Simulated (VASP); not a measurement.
# YTe (I4/mmm) in VASP: notebook, part 2 of 2

VASP 6.6.1. Earlier steps stand in the parts before.

## Step 4: Single point, PBEsol (strain +0.015 along x and y, +0.000 along z)

Input file INCAR:

```
ALGO = Normal
EDIFF = 1E-7
ENCUT = 520
GGA = PS
ISIF = 2
ISMEAR = 0
LASPH = True
LCHARG = False
LREAL = False
LWAVE = False
NBANDS = 16
NELM = 60
PREC = Accurate
SIGMA = 0.15
```

Input file KPOINTS:

```
k-points
0
Gamma
  14 14 14
```

Input file POSCAR:

```
YTe
1.0
    0.0000000000      3.0932125000      3.0475000000
    3.0932125000      0.0000000000      3.0475000000
    3.0932125000      3.0932125000      0.0000000000
Y Te
1 1
Direct
    0.0000000000      0.0000000000      0.0000000000
    0.5000000000      0.5000000000      0.5000000000
```

Launch:

```bash
> cat potpaw_PBE.64/Y_sv/POTCAR potpaw_PBE.64/Te/POTCAR > POTCAR
> mpirun -np 1 vasp_std > vasp.out
```

It took 82 s on 1 thread of Intel Xeon 6975P-C (Granite Rapids), shared host; peak memory 0.4 GiB.

It converged, with:

| Item | Value |
| --- | --- |
| Free energy | -13.0775 eV |
| Pressure | -2.2 GPa |
| Band gap on the k mesh | zero (an odd number of electrons rules out a gap without spin polarisation) |

Stress tensor (GPa, compression positive):
```
-2.95  0.00  0.00
 0.00 -2.95  0.00
 0.00  0.00 -0.85
```

Levels at points of the mesh, in eV from the Fermi level:
```tsv
k point	band 6	band 7	band 8	band 9	band 10	band 11	band 12	band 13
(0.00, 0.00, 0.00)	-2.23	-2.23	-2.20	-0.29	-0.29	-0.18	0.30	0.33
(0.50, 0.00, 0.00)	-6.26	-4.10	-4.10	1.50	1.70	1.73	1.84	4.36
(0.50, 0.50, 0.00)	-5.05	-3.38	-3.38	-1.86	1.24	1.30	2.45	2.45
(0.50, 0.00, 0.50)	-5.11	-3.32	-3.30	-1.86	1.18	1.35	2.43	2.50
```

Caveat: the cell differs from its parent crystal (strain +0.015 along x and y, +0.000 along z); the PAW data sets were made with another functional, which shifts forces and pressure a little; spin-orbit coupling is left out, which moves the levels of the heavy elements.

## Step 5: Single point, PBEsol (strain +0.015 along x and y, +0.030 along z)

Input file INCAR:

```
SYSTEM = YTe
ALGO     = Normal         ! electronic algorithm
EDIFF    = 1E-6           ! SCF threshold, eV
ENCUT    = 520            ! plane-wave cutoff, eV
GGA      = PS             ! functional
ISIF     = 2              ! what is computed and relaxed
ISMEAR   = 0              ! smearing method
LASPH    = .True.         ! aspherical terms in the spheres
LCHARG   = .True.         ! write CHGCAR
LELF     = .True.         ! ELF
LREAL    = .False.        ! projectors in reciprocal space
LVHAR    = .True.       
LWAVE    = .False.        ! write WAVECAR
NBANDS   = 16             ! bands
NELM     = 100            ! most SCF steps
PREC     = Accurate       ! precision mode
SIGMA    = 0.15           ! smearing width, eV
```

Input file KPOINTS:

```
k-points
0
Gamma
  14 14 14
  0 0 0
```

Input file POSCAR:

```
YTe
1.0
    0.0000000000      3.0932125000      3.1389250000
    3.0932125000      0.0000000000      3.1389250000
    3.0932125000      3.0932125000      0.0000000000
Y Te
1 1
Direct
    0.0000000000      0.0000000000      0.0000000000
    0.5000000000      0.5000000000      0.5000000000
```

Launch:

```bash
> cat potpaw_PBE.64/Y_sv/POTCAR potpaw_PBE.64/Te/POTCAR > POTCAR
> mpirun -np 1 vasp_std > vasp.out
```

It took 90 s on 1 thread of Intel Xeon 6975P-C (Granite Rapids), shared host; peak memory 0.42 GiB.

Results (log left out):

| Property | Result |
| --- | --- |
| Free energy | -13.0441 eV |
| Pressure | -3.9 GPa |
| Band gap on the k mesh | zero (an odd number of electrons rules out a gap without spin polarisation) |

Stress tensor (GPa, compression positive):
```
-3.31  0.00  0.00
 0.00 -3.31  0.00
 0.00  0.00 -5.01
```

Levels at points of the mesh, in eV from the Fermi level:
```
           k point  band 5  band 6  band 7  band 8  band 9  band 10  band 11  band 12  band 13  band 14
(0.00, 0.00, 0.00)  -13.06   -2.26   -2.25   -2.25   -0.31    -0.20    -0.20     0.26     0.33     1.03
(0.50, 0.00, 0.00)  -12.07   -6.15   -4.04   -4.04    1.45     1.64     1.67     1.76     4.27     4.42
(0.50, 0.50, 0.00)  -12.32   -5.07   -3.29   -3.29   -1.79     1.13     1.22     2.37     2.37     2.89
(0.50, 0.00, 0.50)  -12.30   -5.02   -3.37   -3.34   -1.79     1.13     1.23     2.33     2.39     2.93
```

Caveat: the cell differs from its parent crystal (strain +0.015 along x and y, +0.030 along z); the cell stands under tension; the PAW data sets were made with another functional, which shifts forces and pressure a little; spin-orbit coupling is left out, which moves the levels of the heavy elements.

## Step 6: Single point, PBEsol (strain +0.030 along x and y, +0.015 along z)

Input file INCAR:

```
SYSTEM = YTe
PREC = Accurate ; ENCUT = 520
EDIFF = 1E-6 ; ISMEAR = 0
SIGMA = 0.15 ; LREAL = .False.
LASPH = .True. ; NELM = 100
ALGO = Normal ; ISIF = 2
LWAVE = .False. ; LCHARG = .True.
GGA = PS ; LELF = .True.
LVHAR = .True. ; NBANDS = 16
```

Input file KPOINTS:

```
Automatic mesh
0
Gamma
  14 14 14
  0 0 0
```

Input file POSCAR:

```
YTe
1.0
    0.0000000000      3.1389250000      3.0932125000
    3.1389250000      0.0000000000      3.0932125000
    3.1389250000      3.1389250000      0.0000000000
Y Te
1 1
Direct
    0.0000000000      0.0000000000      0.0000000000
    0.5000000000      0.5000000000      0.5000000000
```

Potentials or basis: VASP PAW PBE potentials, release 64 (Y_sv, Te).

Launch:

```bash
> cat potpaw_PBE.64/Y_sv/POTCAR potpaw_PBE.64/Te/POTCAR > POTCAR
> mpirun -np 1 vasp_std > vasp.out
```

Run time: 90 s. Hardware: 1 thread of Intel Xeon 6975P-C (Granite Rapids), shared host; peak memory 0.43 GiB.

The run converged. Its results:

```yaml
Free_energy: -13.0206 eV
Pressure: -4.6 GPa
Band_gap_on_the_k_mesh: zero (an odd number of electrons rules out a gap without spin polarisation)
```

Stress tensor (GPa, compression positive):
```
-5.15  0.00  0.00
 0.00 -5.15  0.00
 0.00  0.00 -3.49
```

Levels at points of the mesh, in eV from the Fermi level:
| k point | band 6 | band 7 | band 8 | band 9 | band 10 | band 11 | band 12 | band 13 |
| --- | --- | --- | --- | --- | --- | --- | --- | --- |
| (0.00, 0.00, 0.00) | -2.27 | -2.27 | -2.26 | -0.26 | -0.26 | -0.16 | 0.27 | 0.30 |
| (0.50, 0.00, 0.00) | -6.10 | -4.01 | -4.01 | 1.42 | 1.60 | 1.64 | 1.72 | 4.22 |
| (0.50, 0.50, 0.00) | -4.97 | -3.37 | -3.37 | -1.75 | 1.11 | 1.16 | 2.31 | 2.31 |
| (0.50, 0.00, 0.50) | -5.03 | -3.32 | -3.30 | -1.75 | 1.08 | 1.19 | 2.29 | 2.35 |

Caveat: the cell differs from its parent crystal (strain +0.030 along x and y, +0.015 along z); the cell stands under tension; the PAW data sets were made with another functional, which shifts forces and pressure a little; spin-orbit coupling is left out, which moves the levels of the heavy elements.

## Step 7: The runs side by side

| cell | gap on the mesh (eV) | pressure (GPa) |
| --- | --- | --- |
| a = 4.342, b = 4.342, c = 4.310 Å, angles 60.2, 60.2, 59.5°, 2 atoms | none | -1.3 |
| a = 4.375, b = 4.375, c = 4.310 Å, angles 60.5, 60.5, 59.0°, 2 atoms | none | -2.1 |
| a = 4.342, b = 4.342, c = 4.374 Å, angles 59.8, 59.8, 60.5°, 2 atoms | none | -2.2 |
| a = 4.407, b = 4.407, c = 4.374 Å, angles 60.2, 60.2, 59.5°, 2 atoms | none | -3.9 |
| a = 4.407, b = 4.407, c = 4.439 Å, angles 59.8, 59.8, 60.5°, 2 atoms | none | -4.6 |

Alike in all rows: task single point; level PBEsol; potentials or basis VASP PAW PBE potentials, release 64 (Y_sv, Te); no spin polarisation; k mesh 14 × 14 × 14; cutoff (eV) 520; smearing gaussian 0.15 eV.

Caveats: the PAW data sets were made with another functional, which shifts forces and pressure a little; spin-orbit coupling is left out, which moves the levels of the heavy elements; the cell stands under tension (at least some runs).

Total energies depend on the potentials used, so only differences within one code and one set of settings carry meaning.
